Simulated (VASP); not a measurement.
# MnAu (Pm-3m) in VASP: further runs

MnAu is run at these levels: PBEsol; tasks: single point.

All numbers are computed with VASP 6.6.1; they aren't measurements. Logs are shortened: lines on timing, memory, paths and dates and some standing lists are left out, and cuts for length are marked.

### Step 1. The cell of the first run

Symmetry: Pm-3m, No. 221, cubic system. The conventional cell has a = 3.208 Å, b = 3.208 Å, c = 3.208 Å, α = 90.00°, β = 90.00°, γ = 90.00°. Mn (site symmetry m-3m) has 8 Au at 2.78 Å and 6 Mn at 3.21 Å within 3.7 Å. Within 3.7 Å of Au (site symmetry m-3m) lie 8 Mn at 2.78 Å and 6 Au at 3.21 Å.

### Step 2. Single point, PBEsol, collinear spin, ferromagnetic start

INCAR reads:

```
SYSTEM = MnAu
PREC = Accurate
ENCUT = 500
EDIFF = 1E-6
ISMEAR = -1
SIGMA = 0.1
LREAL = .False.
LASPH = .True.
NELM = 200
ALGO = Normal
ISIF = 2
LWAVE = .False.
LCHARG = .False.
ISPIN = 2
MAGMOM = 4.23 0.08
LORBIT = 11
NUPDOWN = 4.0
LMAXMIX = 4
GGA = PS
NBANDS = 23
GGA_COMPAT = .False.
```

KPOINTS reads:

```
regular mesh
0
Gamma
  9 9 9
  0 0 0
```

POSCAR reads:

```
MnAu
1.0
    3.2077580000      0.0000000000      0.0000000000
    0.0000000000      3.2077580000      0.0000000000
    0.0000000000      0.0000000000      3.2077580000
Mn Au
1 1
Direct
    0.5000000000      0.5000000000      0.5000000000
    0.0000000000      0.0000000000      0.0000000000
```

Potentials or basis: VASP PAW PBE potentials, release 64 (Mn_pv, Au).

Run with:

```bash
> cat potpaw_PBE.64/Mn_pv/POTCAR potpaw_PBE.64/Au/POTCAR > POTCAR
> mpirun -np 1 vasp_std > vasp.out
```

OUTCAR:

```text
SYSTEM = MnAu
   PREC = Accurate
   ENCUT = 500
   EDIFF = 1E-6
   ISMEAR = -1
   LREAL = .False.
   LASPH = .True.
   NELM = 200
   ISIF = 2
   ISPIN = 2
   LORBIT = 11
   NUPDOWN = 4.0
   GGA = PS

 ion  position               nearest neighbor table
   1  0.500  0.500  0.500-   2 2.78   2 2.78   2 2.78   2 2.78   2 2.78   2 2.78   2 2.78   2 2.78

   2  0.000  0.000  0.000-   1 2.78   1 2.78   1 2.78   1 2.78   1 2.78   1 2.78   1 2.78   1 2.78

  LATTYP: Found a simple cubic cell.
 ALAT       =     3.2077580000

  Lattice vectors:

 A1 = (   3.2077580000,   0.0000000000,   0.0000000000)
 A2 = (   0.0000000000,   3.2077580000,   0.0000000000)
 A3 = (   0.0000000000,   0.0000000000,   3.2077580000)

Analysis of symmetry for initial positions (statically):
=====================================================================
 Subroutine PRICEL returns:
 Original cell was already a primitive cell.

 Routine SETGRP: Setting up the symmetry group for a
 simple cubic supercell.

 Subroutine GETGRP returns: Found 48 space group operations
 (whereof 48 operations were pure point group operations)
 out of a pool of 48 trial point group operations.

The static configuration has the point symmetry O_h .

Analysis of symmetry for dynamics (positions and initial velocities):
=====================================================================
 Subroutine PRICEL returns:
 Original cell was already a primitive cell.

 Routine SETGRP: Setting up the symmetry group for a
 simple cubic supercell.

 Subroutine GETGRP returns: Found 48 space group operations
 (whereof 48 operations were pure point group operations)
 out of a pool of 48 trial point group operations.

The dynamic configuration has the point symmetry O_h .

Analysis of structural, dynamic, and magnetic symmetry:
=====================================================================
 Subroutine PRICEL returns:
 Original cell was already a primitive cell.

 Routine SETGRP: Setting up the symmetry group for a
 simple cubic supercell.

 Subroutine GETGRP returns: Found 48 space group operations
 (whereof 48 operations were pure point group operations)
 out of a pool of 48 trial point group operations.

The overall configuration has the point symmetry O_h .

 Subroutine INISYM returns: Found 48 space group operations
 (whereof 48 operations are pure point group operations),
 and found     1 'primitive' translations

----------------------------------------------------------------------------------------

                                     Primitive cell

  volume of cell :      33.0069

  direct lattice vectors                    reciprocal lattice vectors
     3.207758000  0.000000000  0.000000000     0.311744215  0.000000000  0.000000000
     0.000000000  3.207758000  0.000000000     0.000000000  0.311744215  0.000000000
     0.000000000  0.000000000  3.207758000     0.000000000  0.000000000  0.311744215

  length of vectors
     3.207758000  3.207758000  3.207758000     0.311744215  0.311744215  0.311744215

  position of ions in fractional coordinates (direct lattice)
     0.500000000  0.500000000  0.500000000
     0.000000000  0.000000000  0.000000000

  ion indices of the primitive-cell ions
   primitive index   ion index
                 1           1
                 2           2

----------------------------------------------------------------------------------------

 KPOINTS: regular mesh

Automatic generation of k-mesh.
 Grid dimensions read from file:
 generate k-points for:    9    9    9

 Generating k-lattice:

  Cartesian coordinates                     Fractional coordinates (reciprocal lattice)
     0.034638246  0.000000000  0.000000000     0.111111111  0.000000000  0.000000000
     0.000000000  0.034638246  0.000000000     0.000000000  0.111111111  0.000000000
     0.000000000  0.000000000  0.034638246     0.000000000  0.000000000  0.111111111

  Length of vectors
     0.034638246  0.034638246  0.034638246

  Shift w.r.t. Gamma in fractional coordinates (k-lattice)
     0.000000000  0.000000000  0.000000000

 Subroutine IBZKPT returns following result:
 ===========================================

 Found     35 irreducible k-points:

 Following reciprocal coordinates:
            Coordinates               Weight
  0.000000  0.000000  0.000000      1.000000
  0.111111  0.000000  0.000000      6.000000
  0.222222  0.000000  0.000000      6.000000
  0.333333  0.000000  0.000000      6.000000
  0.444444  0.000000  0.000000      6.000000
  0.111111  0.111111  0.000000     12.000000
[... 16 lines left out ...]
  0.333333  0.333333  0.111111     24.000000
  0.444444  0.333333  0.111111     48.000000
 [... further k-points ...]
   k-points           NKPTS =     35   k-points in BZ     NKDIM =     35   number of bands    NBANDS=     23
   number of dos      NEDOS =    301   number of ions     NIONS =      2
   total plane-waves  NPLWV =  13824
   dimension x,y,z NGX =    24 NGY =   24 NGZ =   24
   dimension x,y,z NGXF=    48 NGYF=   48 NGZF=   48
   ions per type =               1   1
   NGX,Y,Z   is equivalent  to a cutoff of  12.44, 12.44, 12.44 a.u.
   NGXF,Y,Z  is equivalent  to a cutoff of  24.88, 24.88, 24.88 a.u.
 SYSTEM =  MnAu
   PREC   = accura    normal or accurate (medium, high low for compatibility)
   ISTART =      0    job   : 0-new  1-cont  2-samecut
   ICHARG =      2    charge: 1-file 2-atom 10-const
   ISPIN  =      2    spin polarized calculation?
   LNONCOLLINEAR =      F non collinear calculations
   LSORBIT =      F    spin-orbit coupling
   LASPH  =      T    aspherical Exc in radial PAW
   ENCUT  =  500.0 eV  36.75 Ry    6.06 a.u.   5.85  5.85  5.85*2*pi/ulx,y,z
   NELM   =    200;   NELMIN=  2; NELMDL= -5     # of ELM steps
   EDIFF  = 0.1E-05   stopping-criterion for ELM
   LREAL  =      F    real-space projection
   EDIFFG = 0.1E-04   stopping-criterion for IOM
   NSW    =      0    number of steps for IOM
   IBRION =     -1    ionic relax: 0-MD 1-quasi-New 2-CG
   NFREE  =      0    steps in history (QN), initial steepest desc. (CG)
   ISIF   =      2    stress and relaxation
   ISYM   =      2    0-nonsym 1-usesym 2-fastsym
   POTIM  = 0.5000    time-step for ionic-motion
   TEBEG  =    0.0;   TEEND  =   0.0 temperature during run
   PSTRESS=    0.0 pullay stress
   NELECT =      24.0000    total number of electrons
   NUPDOWN=       4.0000    fix difference up-down
   EMIN   =  10.00;   EMAX   =-10.00  energy-range for DOS
   EFERMI =   0.00;   METHOD = LEGACY
   ISMEAR =    -1;   SIGMA  =   0.10  broadening in eV -4-tet -1-fermi 0-gaus
   EFERMI_NEDOS =   21; number of points for ismear=-14 and -15
   IALGO  =     38    algorithm
   IMIX   =      4    mixing-type and parameters
     AMIX     =   0.40;   BMIX     =  1.00
     AMIX_MAG =   1.60;   BMIX_MAG =  1.00
  volume/ion in A,a.u.               =      16.50       111.37
  Fermi-wavevector in a.u.,A,eV,Ry     =   1.472121  2.781906 29.485752  2.167142
  Thomas-Fermi vector in A             =   2.587174
   LORBIT       =     11    0 simple, 1 ext, 2 COOP (PROOUT), +10 PAW based schemes
   GGA     = PS    functional components
   LHFCALC =     F    Hartree Fock is set to
   AEXX    =    0.0000 exact exchange contribution
   IVDW    =     0    specifies the selected vdW correction
   LEPSILON=     F    determine dielectric tensor
   LRPA    =     F    only Hartree local field effects (RPA)
 spin polarized calculation
  energy-cutoff  :      500.00
  volume of cell :       33.01
 maximum number of plane-waves:       861
 NGX is ok and might be reduce to    24
   NGX = 11   NGY = 11   NGZ = 11

 number of electron      24.0000037 magnetization       4.0000088

 Free energy of the ion-electron system (eV)
  ---------------------------------------------------
  ext. energy  EPLUGINS =         0.00000000
  ---------------------------------------------------
  free energy    TOTEN  =       -13.43680051 eV

  energy without entropy =      -13.39020100  energy(sigma->0) =      -13.41350076

 E-fermi :   8.3580     XC(G=0): -12.3620

 val. band max:        8.3093305204   @ k =   0.4444   0.0000   0.0000
 cond. band min:       8.3205305609   @ k =   0.3333   0.3333   0.3333
 fundamental gap:      0.0112000405
 Fermi energy:         8.1602137277

 spin component 1

 k-point     1 :       0.0000    0.0000    0.0000
  band No.  band energies     occupation
      1     -41.6630      1.00000
      2     -41.6630      1.00000
      3     -41.6630      1.00000
      4      -0.9671      1.00000
      5       2.0490      1.00000
      6       2.0490      1.00000
[... 15 lines left out ...]
     22      25.8765      0.00000
     23      25.8765      0.00000

 k-point     2 :       0.1111    0.0000    0.0000
  band No.  band energies     occupation
      1     -41.6659      1.00000
      2     -41.6628      1.00000
      3     -41.6628      1.00000
      4      -0.7534      1.00000
      5       2.1240      1.00000
      6       2.1646      1.00000
[... 564 lines left out ...]
 k-point    24 :       0.4444    0.3333    0.1111
  band No.  band energies     occupation
      1     -41.6847      1.00000
      2     -41.6789      1.00000
      3     -41.6628      1.00000
      4       1.9342      1.00000
      5       2.2375      1.00000
      6       3.1202      1.00000
[... 15 lines left out ...]
     22      27.6840      0.00000
     23      28.3336      0.00000

 [... further k-points ...]

 spin component 2

 k-point     1 :       0.0000    0.0000    0.0000
  band No.  band energies     occupation
      1     -37.6293      1.00000
      2     -37.6293      1.00000
      3     -37.6293      1.00000
      4      -0.6192      1.00000
      5       2.3707      1.00000
      6       2.3707      1.00000
[... 15 lines left out ...]
     22      26.0078      0.00000
     23      26.0078      0.00000

 k-point     2 :       0.1111    0.0000    0.0000
  band No.  band energies     occupation
      1     -37.6329      1.00000
      2     -37.6291      1.00000
      3     -37.6291      1.00000
      4      -0.4066      1.00000
      5       2.4254      1.00000
      6       2.4869      1.00000
[... 564 lines left out ...]
 k-point    24 :       0.4444    0.3333    0.1111
  band No.  band energies     occupation
      1     -37.6558      1.00000
      2     -37.6487      1.00000
      3     -37.6290      1.00000
      4       2.3088      1.00000
      5       2.5888      1.00000
      6       3.4817      1.00000
[... 15 lines left out ...]
     22      28.5137      0.00000
     23      28.7235      0.00000

 [... further k-points ...]
[... 5 lines left out ...]
  --------------------------------------------------------------------------------------
  -------------------------------------------------------------------------------------
  Total       -1.3948393     -1.3948393     -1.3948393      0.0000000      0.0000000     -0.0000000
  in kB      -67.7064369    -67.7064369    -67.7064369      0.0000000      0.0000000     -0.0000000
  external PRESSURE =     -67.7064369 kB  Pullay stress =       0.0000000 kB

 VOLUME and BASIS-vectors are now :
 -----------------------------------------------------------------------------
  energy-cutoff  :      500.00
  volume of cell :       33.01
      direct lattice vectors                 reciprocal lattice vectors
     3.207758000  0.000000000  0.000000000     0.311744215  0.000000000  0.000000000
     0.000000000  3.207758000  0.000000000     0.000000000  0.311744215  0.000000000
     0.000000000  0.000000000  3.207758000     0.000000000  0.000000000  0.311744215

 POSITION                                       TOTAL-FORCE (eV/Angst)
 -----------------------------------------------------------------------------------
      1.60388      1.60388      1.60388         0.000000      0.000000      0.000000
      0.00000      0.00000      0.00000         0.000000      0.000000      0.000000
 -----------------------------------------------------------------------------------
    total drift:                                0.000000      0.000000     -0.000000

  FREE ENERGIE OF THE ION-ELECTRON SYSTEM (eV)
  ---------------------------------------------------
  free  energy   TOTEN  =       -13.4368005124 eV

  energy  without entropy=      -13.3902009978  energy(sigma->0) =      -13.41350076

 total charge

# of ion       s       p       d       tot
------------------------------------------
    1        0.273   6.206   4.933  11.412
    2        0.658   0.409   8.645   9.712
--------------------------------------------------
tot          0.931   6.615  13.578  21.125

 magnetization (x)

# of ion       s       p       d       tot
------------------------------------------
    1        0.019   0.016   3.782   3.816
    2       -0.056  -0.033   0.130   0.041
--------------------------------------------------
tot         -0.037  -0.017   3.912   3.858
```

Run time: 21 s. Hardware: 1 thread of Intel Xeon 6975P-C, shared host; peak memory 0.18 GiB.

What came out:

```yaml
Free_energy: -13.4368 eV
Pressure: -6.8 GPa
Net_moment: 4.00 μB per cell
Site_moments: Mn +3.82; Au +0.04 μB
Valence_electrons_inside_the_program's_atomic_spheres: Mn 11.41; Au 9.71
```

Caveat: the PAW data sets were made with another functional, which shifts forces and pressure a little; spin-orbit coupling is left out, which moves the levels of the heavy elements; the total moment is fixed, so each spin has its own Fermi level.

### Step 3. Single point, PBEsol, collinear spin, ferromagnetic start

INCAR reads:

```
SYSTEM = MnAu
ALGO = Normal
EDIFF = 1E-6
ENCUT = 500
GGA = PS
GGA_COMPAT = .FALSE.
ISIF = 2
ISMEAR = -1
ISPIN = 2
LASPH = .TRUE.
LCHARG = .FALSE.
LMAXMIX = 4
LORBIT = 11
LREAL = .FALSE.
LWAVE = .FALSE.
MAGMOM = 4.66 0.29
NBANDS = 23
NELM = 200
NUPDOWN = 4.8
PREC = Accurate
SIGMA = 0.1
```

KPOINTS reads:

```
k-points
0
G
  9 9 9
  0 0 0
```

POSCAR is that of step 2.

Potentials or basis: VASP PAW PBE potentials, release 64 (Mn_pv, Au).

Run with:

```bash
> cat potpaw_PBE.64/Mn_pv/POTCAR potpaw_PBE.64/Au/POTCAR > POTCAR
> mpirun -np 1 vasp_std > vasp.out
```

OUTCAR:

```text
SYSTEM = MnAu
   EDIFF = 1E-6
   ENCUT = 500
   GGA = PS
   ISIF = 2
   ISMEAR = -1
   ISPIN = 2
   LASPH = .TRUE.
   LORBIT = 11
   LREAL = .FALSE.
   NELM = 200
   NUPDOWN = 4.8
   PREC = Accurate

 ion  position               nearest neighbor table
   1  0.500  0.500  0.500-   2 2.78   2 2.78   2 2.78   2 2.78   2 2.78   2 2.78   2 2.78   2 2.78

   2  0.000  0.000  0.000-   1 2.78   1 2.78   1 2.78   1 2.78   1 2.78   1 2.78   1 2.78   1 2.78

  LATTYP: Found a simple cubic cell.
 ALAT       =     3.2077580000

  Lattice vectors:

 A1 = (   3.2077580000,   0.0000000000,   0.0000000000)
 A2 = (   0.0000000000,   3.2077580000,   0.0000000000)
 A3 = (   0.0000000000,   0.0000000000,   3.2077580000)

[... 1462 lines left out ...]
 -----------------------------------------------------------------------------
  energy-cutoff  :      500.00
  volume of cell :       33.01
      direct lattice vectors                 reciprocal lattice vectors
     3.207758000  0.000000000  0.000000000     0.311744215  0.000000000  0.000000000
     0.000000000  3.207758000  0.000000000     0.000000000  0.311744215  0.000000000
     0.000000000  0.000000000  3.207758000     0.000000000  0.000000000  0.311744215

 POSITION                                       TOTAL-FORCE (eV/Angst)
 -----------------------------------------------------------------------------------
      1.60388      1.60388      1.60388         0.000000      0.000000      0.000000
      0.00000      0.00000      0.00000         0.000000      0.000000      0.000000
 -----------------------------------------------------------------------------------
    total drift:                                0.000000      0.000000     -0.000000

  FREE ENERGIE OF THE ION-ELECTRON SYSTEM (eV)
  ---------------------------------------------------
  free  energy   TOTEN  =       -13.2229786431 eV

  energy  without entropy=      -13.1967758269  energy(sigma->0) =      -13.20987724

 total charge

# of ion       s       p       d       tot
------------------------------------------
    1        0.283   6.225   4.883  11.390
    2        0.673   0.411   8.644   9.727
--------------------------------------------------
tot          0.955   6.635  13.527  21.117

 magnetization (x)

# of ion       s       p       d       tot
------------------------------------------
    1        0.045   0.058   4.096   4.199
    2       -0.020   0.046   0.229   0.255
--------------------------------------------------
tot          0.024   0.104   4.326   4.454
```

It took 28 s on 1 thread of Intel Xeon 6975P-C, shared host; peak memory 0.18 GiB.

Results:

```yaml
Free_energy: -13.2230 eV
Pressure: -0.8 GPa
Net_moment: 4.80 μB per cell
Site_moments: Mn +4.20; Au +0.26 μB
Valence_electrons_inside_the_program's_atomic_spheres: Mn 11.39; Au 9.73
```

Caveat: the PAW data sets were made with another functional, which shifts forces and pressure a little; spin-orbit coupling is left out, which moves the levels of the heavy elements; the total moment is fixed, so each spin has its own Fermi level.
